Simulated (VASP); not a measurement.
# CrAgSe2: what moves the LDA gap besides the functional

Aim: test what besides the functional moves the gap of CrAgSe2. The starting structure is a measured crystal structure from the Crystallography Open Database. The atoms were first relaxed with LDA+U (Ag d 5 eV, Cr d 3.7 eV) in that cell, in a run that isn't shown, and the relaxed structure is the one below.

Method: Kohn-Sham DFT with plane waves and PAW; LDA, in VASP 6.6.1.

### 1. The starting structure

Symmetry: R3m, No. 160, trigonal system. Conventional cell: a = 3.681 Å, b = 3.681 Å, c = 21.210 Å, α = 90.00°, β = 90.00°, γ = 120.00°. Ag has 4 Se at 2.53 to 2.73 Å nearest. Se has 3 Cr at 2.58 Å and 3 Ag at 2.73 Å nearest. Se has 3 Cr at 2.52 to 2.53 Å and 1 Ag at 2.53 Å nearest. Nearest to Cr lie 6 Se at 2.52 to 2.58 Å. Farther neighbours and most contacts between anions are not listed. That group holds within 0.01 Å; judged at 0.001 Å it is Cm (No. 8).

### 2. Reference bands

Contents of INCAR:

```
SYSTEM = CrAgSe2
PREC = Accurate
ENCUT = 350
EDIFF = 1E-06
NELM = 100
ISMEAR = 0
SIGMA = 0.03
LREAL = .FALSE.
ALGO = Normal
GGA = CA
NBANDS = 59
ISPIN = 2
MAGMOM = 0 0 0 0 0 0 3 -3
LASPH = .TRUE.
LMAXMIX = 4
LORBIT = 11
LWAVE = .FALSE.
LCHARG = .FALSE.
KPAR = 8
```

Contents of POSCAR:

```
CrAgSe2
1.0
    1.8404500000      1.0625843029      7.0700000000
   -1.8404500000      1.0625843029      7.0700000000
    0.0000000000     -4.2503372118     14.1400000000
Ag Se Cr
2 4 2
Direct
    0.8497184394      0.8497184394      0.4251139231
    0.8497184394      0.8497184394      0.9251139231
    0.2645485315      0.2645485315      0.1314033836
    0.2645485315      0.2645485315      0.6314033836
    0.7300168071      0.7300168071      0.3660724392
    0.7300168071      0.7300168071      0.8660724392
    0.9999162220      0.9999162220      0.9995102541
    0.9999162220      0.9999162220      0.4995102541
```

Contents of KPOINTS:

```
Automatic mesh
0
Gamma
8 8 4
0 0 0
```

Contents of KPOINTS_OPT:

```
Line mode
8
Line-mode
Reciprocal
  0.00000000   0.00000000   0.00000000 GAMMA
 -0.50000000  -0.50000000   0.00000000 Y

 -0.50000000  -0.50000000   0.00000000 Y
  0.54155949   0.54155949   2.37880476 F

  0.54155949   0.54155949   2.37880476 F
 -0.50000000  -0.50000000  -0.50000000 L

 -0.50000000  -0.50000000  -0.50000000 L
 -0.26129426  -0.73870574  -0.50000000 I

  0.26129426  -0.26129426  -0.50000000 I1
  0.00000000   0.00000000  -0.50000000 Z

  0.00000000   0.00000000  -0.50000000 Z
 -1.54155949  -1.54155949  -3.37880476 F1

 -0.50000000  -0.50000000   0.00000000 Y
 -0.34086284  -0.65913716   0.00000000 X1

  0.34086284  -0.34086284   0.00000000 X
  0.00000000   0.00000000   0.00000000 GAMMA

  0.00000000   0.00000000   0.00000000 GAMMA
  0.00000000  -0.50000000   0.00000000 N

  0.00000000  -0.50000000  -0.50000000 M
  0.00000000   0.00000000   0.00000000 GAMMA
```

The projector-augmented-wave data sets are Ag, Se and Cr_pv (LDA family, release 64).

Started as:

```sh
$ mpirun -np 8 vasp_std
```

The program printed:

```text
[banner, memory and clock lines left out]
running    8 mpi-ranks, on    1 nodes
 distrk:  each k-point on    1 cores,    8 groups
 distr:  one band on    1 cores,    1 groups

 POSCAR found type information on POSCAR AgSeCr
 POSCAR found :  3 types and       8 ions
|                                                                             |
|           W    W    AA    RRRRR   N    N  II  N    N   GGGG   !!!           |
|           W    W   A  A   R    R  NN   N  II  NN   N  G    G  !!!           |
|           W    W  A    A  R    R  N N  N  II  N N  N  G       !!!           |
|           W WW W  AAAAAA  RRRRR   N  N N  II  N  N N  G  GGG   !            |
|           WW  WW  A    A  R   R   N   NN  II  N   NN  G    G                |
|           W    W  A    A  R    R  N    N  II  N    N   GGGG   !!!           |
|                                                                             |
|     For optimal performance we recommend to set                             |
|       NCORE = 2 up to number-of-cores-per-socket                            |
|     NCORE specifies how many cores store one orbital (NPAR=cpu/NCORE).      |
|     This setting can greatly improve the performance of VASP for DFT.       |
|     The default, NCORE=1 might be grossly inefficient on modern             |
|     multi-core architectures or massively parallel machines. Do your        |
|     Unfortunately you need to use the default for GW and RPA                |
|     calculations (for HF NCORE is supported but not extensively tested      |
|     yet).                                                                   |
|                                                                             |

 LDA part: xc-table for (Slater(with rela. corr.)+CA(PZ))
 , standard interpolation
|                                                                             |
|           W    W    AA    RRRRR   N    N  II  N    N   GGGG   !!!           |
|           W    W   A  A   R    R  NN   N  II  NN   N  G    G  !!!           |
|           W    W  A    A  R    R  N N  N  II  N N  N  G       !!!           |
|           W WW W  AAAAAA  RRRRR   N  N N  II  N  N N  G  GGG   !            |
|           WW  WW  A    A  R   R   N   NN  II  N   NN  G    G                |
|           W    W  A    A  R    R  N    N  II  N    N   GGGG   !!!           |
|                                                                             |
|     Your reciprocal lattice and k-lattice belong to different lattice       |
|     classes:                                                                |
|                                                                             |
|        The reciprocal lattice is base-centered monoclinic,                  |
|        whereas your k-lattice is rhombohedral (trigonal).                   |
|                                                                             |
|     Results are often still useful ...                                      |
|                                                                             |

 POSCAR, INCAR and KPOINTS ok, starting setup
 FFT: planning ... GRIDC
 FFT: planning ... GRID_SOFT
 FFT: planning ... GRID
 WAVECAR not read
 entering main loop
       N       E                     dE             d eps       ncg     rms          rms(c)
DAV:   1     0.473518357753E+03    0.47352E+03   -0.26999E+04 19872   0.838E+02
DAV:   2    -0.190278243741E+02   -0.49255E+03   -0.46430E+03 20038   0.257E+02
DAV:   3    -0.500175506263E+02   -0.30990E+02   -0.30441E+02 21413   0.707E+01
DAV:   4    -0.505247584133E+02   -0.50721E+00   -0.50349E+00 22568   0.888E+00
DAV:   5    -0.505384543076E+02   -0.13696E-01   -0.13640E-01 24878   0.139E+00    0.185E+01
DAV:   6    -0.528041918421E+02   -0.22657E+01   -0.28515E+01 20713   0.361E+01    0.284E+01
DAV:   7    -0.471829446563E+02    0.56212E+01   -0.45364E+01 21512   0.511E+01    0.110E+01
DAV:   8    -0.469561358618E+02    0.22681E+00   -0.15909E+00 21540   0.603E+00    0.569E+00
DAV:   9    -0.468226654778E+02    0.13347E+00   -0.44065E-01 21510   0.450E+00    0.164E+00
DAV:  10    -0.468355783363E+02   -0.12913E-01   -0.53449E-02 21407   0.990E-01    0.723E-01
DAV:  11    -0.468322453536E+02    0.33330E-02   -0.42140E-03 21136   0.498E-01    0.346E-01
DAV:  12    -0.468323469989E+02   -0.10165E-03   -0.17339E-03 21331   0.261E-01    0.102E-01
DAV:  13    -0.468324153279E+02   -0.68329E-04   -0.19445E-04 21662   0.600E-02    0.447E-02
DAV:  14    -0.468324214525E+02   -0.61245E-05   -0.14591E-05 21681   0.200E-02    0.244E-02
DAV:  15    -0.468324226739E+02   -0.12214E-05   -0.21309E-06 16561   0.771E-03    0.775E-03
DAV:  16    -0.468324224122E+02    0.26174E-06   -0.10600E-06 10647   0.698E-03
   1 F= -.46832422E+02 E0= -.46832422E+02  d E =-.107338E-11  mag=    -0.0000
 Start KPOINTS_OPT (optional k-point list driver)
k-point batch [1-78\80]
       N       E                     dE             ncg
DAV:   1     0.776509628136E+04   -0.60074E+05    19992
DAV:   2    -0.302831879444E+05   -0.38048E+05    20014
DAV:   3    -0.326047296521E+05   -0.23215E+04    22161
DAV:   4    -0.326416207582E+05   -0.36891E+02    22535
DAV:   5    -0.326423953159E+05   -0.77456E+00    23984
DAV:   6    -0.326424069431E+05   -0.11627E-01    20464
DAV:   7    -0.326424071287E+05   -0.18551E-03    21410
DAV:   8    -0.326424071344E+05   -0.57592E-05    16606
DAV:   9    -0.326424071349E+05   -0.44204E-06    15809
k-point batch [79-80\80]
       N       E                     dE             ncg
DAV:   1     0.686993878731E+05    0.20934E+02      504
DAV:   2     0.677189298034E+05   -0.98046E+03      513
DAV:   3     0.676571201602E+05   -0.61810E+02      568
DAV:   4     0.676561025394E+05   -0.10176E+01      592
DAV:   5     0.676560802758E+05   -0.22264E-01      616
DAV:   6     0.676560800184E+05   -0.25740E-03      525
DAV:   7     0.676560800127E+05   -0.57451E-05      552
DAV:   8     0.676560800125E+05   -0.21394E-06      445
```

It took 5.2 min on 8 MPI ranks of Intel Xeon 6975P-C (Granite Rapids), shared host; peak memory 9.6 GiB; 42 min of CPU time.

The logs omit lines about the potential files and the build; timing stands in the text.

From OUTCAR (step 2):

```text
ion  position               nearest neighbor table
   1  0.850  0.850  0.425-   5 2.53   4 2.73   4 2.73   3 2.73   8 3.18
   2  0.850  0.850  0.925-   6 2.53   3 2.73   3 2.73   4 2.73   7 3.18
   3  0.265  0.265  0.131-   7 2.58   7 2.58   8 2.58   2 2.73   2 2.73   1 2.73
   4  0.265  0.265  0.631-   8 2.58   8 2.58   7 2.58   1 2.73   1 2.73   2 2.73
   5  0.730  0.730  0.366-   8 2.52   8 2.52   1 2.53   7 2.53
   6  0.730  0.730  0.866-   7 2.52   7 2.52   2 2.53   8 2.53
   7  1.000  1.000  1.000-   6 2.52   6 2.52   5 2.53   3 2.58   3 2.58   4 2.58   2 3.18
   8  1.000  1.000  0.500-   5 2.52   5 2.52   6 2.53   4 2.58   4 2.58   3 2.58   1 3.18

  LATTYP: Found a base centered monoclinic cell.
 ALAT       =    14.2988090974
 B/A-ratio  =     0.2574270329
 C/A-ratio  =     0.4458767002
 COS(beta)  =    -0.1486255667

 Subroutine GETGRP returns: Found  2 space group operations
 (whereof  2 operations were pure point group operations)

The static configuration has the point symmetry C_1h.

 Found     78 irreducible k-points:

   k-points           NKPTS =     78   k-points in BZ     NKDIM =     78   number of bands    NBANDS=     59

   dimension x,y,z NGX =    48 NGY =   48 NGZ =   90
   dimension x,y,z NGXF=    96 NGYF=   96 NGZF=  180

   ENCUT  =  350.0 eV  25.72 Ry    5.07 a.u.  11.26 11.26 22.52*2*pi/ulx,y,z

   NELECT =      70.0000    total number of electrons

 k-points in reciprocal lattice and weights: Automatic mesh
   0.00000000  0.00000000  0.00000000       0.004
   0.12500000  0.00000000 -0.00000000       0.016
   0.25000000  0.00000000 -0.00000000       0.016
   0.37500000  0.00000000 -0.00000000       0.016
   0.50000000  0.00000000 -0.00000000       0.008
   0.12500000  0.12500000 -0.00000000       0.008
   0.25000000  0.12500000 -0.00000000       0.016
   0.37500000  0.12500000 -0.00000000       0.016
   0.50000000  0.12500000 -0.00000000       0.016
[...]
-0.37500000  0.37500000  0.50000000       0.008
   0.50000000  0.50000000  0.50000000       0.004

 average (electrostatic) potential at core
       1 -73.8046       2 -73.8046       3 -59.4435       4 -59.4435       5 -59.2218
       6 -59.2218       7 -71.7919       8 -71.7919

 E-fermi :   5.2693

 spin component 1
 k-point     1 :       0.0000    0.0000    0.0000
  band No.  band energies     occupation
    ...
     31       3.9699      1.00000
     32       4.1709      1.00000
     33       4.1737      1.00000
     34       5.1343      1.00000
     35       5.1419      1.00000
     36       5.7508      0.00000
     37       5.9855      0.00000
     38       6.0783      0.00000
     39       6.5114      0.00000
     40       6.8664      0.00000
    ...

 k-point     2 :       0.1250    0.0000   -0.0000
  band No.  band energies     occupation
    ...
     31       4.0011      1.00000
     32       4.0727      1.00000
     33       4.3382      1.00000
     34       4.5297      1.00000
     35       5.0388      1.00000
     36       5.7524      0.00000
     37       6.0377      0.00000
     38       6.2371      0.00000
     39       6.6368      0.00000
     40       6.8521      0.00000
    ...

 k-point     3 :       0.2500    0.0000   -0.0000
  band No.  band energies     occupation
    ...
     31       3.7514      1.00000
     32       4.0178      1.00000
     33       4.2578      1.00000
     34       4.4752      1.00000
     35       4.8391      1.00000
     36       5.5462      0.00000
     37       6.2746      0.00000
     38       6.4247      0.00000
     39       6.5354      0.00000
     40       6.6874      0.00000
    ...

 k-point     4 :       0.3750    0.0000   -0.0000
  band No.  band energies     occupation
    ...
     31       3.4836      1.00000
     32       3.6486      1.00000
     33       4.1181      1.00000
     34       4.3440      1.00000
     35       4.4768      1.00000
     36       5.7648      0.00000
     37       6.1826      0.00000
     38       6.4756      0.00000
     39       6.6344      0.00000
     40       6.7948      0.00000
    ...

 k-point     5 :       0.5000    0.0000   -0.0000
  band No.  band energies     occupation
    ...
     31       3.2878      1.00000
     32       3.7250      1.00000
     33       4.0898      1.00000
     34       4.1357      1.00000
     35       4.2871      1.00000
     36       5.7159      0.00000
     37       6.0552      0.00000
     38       6.6666      0.00000
     39       6.7714      0.00000
     40       6.8228      0.00000
    ...

 k-point     6 :       0.1250    0.1250   -0.0000
  band No.  band energies     occupation
    ...
     31       3.8019      1.00000
     32       4.1299      1.00000
     33       4.1805      1.00000
     34       4.7002      1.00000
     35       5.0114      1.00000
     36       5.6814      0.00000
     37       5.9743      0.00000
     38       6.3084      0.00000
     39       6.5033      0.00000
     40       7.0680      0.00000
    ...

  Total       -5.3161817     -6.4410267     -7.7756573      0.0000000     -0.1742039      0.0000000
  in kB      -51.3360351    -62.1981692    -75.0861117      0.0000000     -1.6822111      0.0000000
  external PRESSURE =     -62.8734387 kB  Pullay stress =       0.0000000 kB

  energy-cutoff  :      350.00
  volume of cell :      165.92
      direct lattice vectors                 reciprocal lattice vectors
     1.840450000  1.062584303  7.070000000     0.271672689  0.156850300  0.047147572
    -1.840450000  1.062584303  7.070000000    -0.271672689  0.156850300  0.047147572
     0.000000000 -4.250337212 14.140000000     0.000000000 -0.156850300  0.023573786

 POSITION                                       TOTAL-FORCE (eV/Angst)
 -----------------------------------------------------------------------------------
      0.00000     -0.00108     18.02613         0.000000     -0.004718     -0.002216
      0.00000     -2.12625     25.09613         0.000000     -0.004718     -0.002216
      0.00000      0.00370      5.59876         0.000000      0.011400      0.393043
      0.00000     -2.12147     12.66876         0.000000      0.011400      0.393043
      0.00000     -0.00452     15.49870         0.000000     -0.016516     -0.374467
      0.00000     -2.12969     22.56870         0.000000     -0.016516     -0.374467
      0.00000     -2.12327     28.27189         0.000000      0.009835     -0.016360
      0.00000      0.00190     21.20189         0.000000      0.009835     -0.016360
 -----------------------------------------------------------------------------------
    total drift:                               -0.000000      0.000207      0.001705

  FREE ENERGIE OF THE ION-ELECTRON SYSTEM (eV)
  ---------------------------------------------------
  free  energy   TOTEN  =       -46.8324224122 eV

  energy  without entropy=      -46.8324224122  energy(sigma->0) =      -46.83242241

 total charge
# of ion       s       p       d       tot
------------------------------------------
    1        0.343   0.241   9.229   9.814
    2        0.343   0.241   9.229   9.814
    3        1.453   2.360   0.046   3.859
    4        1.453   2.360   0.046   3.859
    5        1.449   2.363   0.044   3.856
    6        1.449   2.363   0.044   3.856
    7        0.267   6.236   4.104  10.607
    8        0.267   6.236   4.104  10.607
--------------------------------------------------
tot          7.026  22.401  26.846  56.273

 magnetization (x)
# of ion       s       p       d       tot
------------------------------------------
    1       -0.000  -0.002  -0.003  -0.006
    2        0.000   0.002   0.003   0.006
    3       -0.001  -0.016   0.002  -0.015
    4        0.001   0.016  -0.002   0.015
    5        0.001   0.028  -0.004   0.026
    6       -0.001  -0.028   0.004  -0.026
    7        0.020   0.018   2.742   2.779
    8       -0.020  -0.018  -2.742  -2.779
--------------------------------------------------
tot          0.000   0.000   0.000   0.000

[... 1 further part left out ...]
```

Within 0.02 Å the cell has space group R3m; at a tight tolerance the distortion that goes with the magnetic order makes it Cm. Spin-orbit coupling is off here; it would split degenerate levels. The path was typed for another setting of this lattice: F, F1, X, X1 and Y lie outside the first zone, so these labels don't mark the standard points and true extrema may be missed. At this level the cell is under a tension of 6.3 GPa, so at these settings it is away from equilibrium.

The reference gap is 0.238 eV.

[end of part 1 of 3]

[Lines on the potential files, build, host, timing and source positions are cut from VASP's logs without a mark.]

[Logs are printed without paths, hosts, clocks, repeated set-up lines and the standing remarks that a program may print on its own settings, such as how far it seeks lower states.]

[Hosts, paths, dates, database ids (printed as entryN), source tags and the programs' standing remarks are cut or masked in the printed files.]
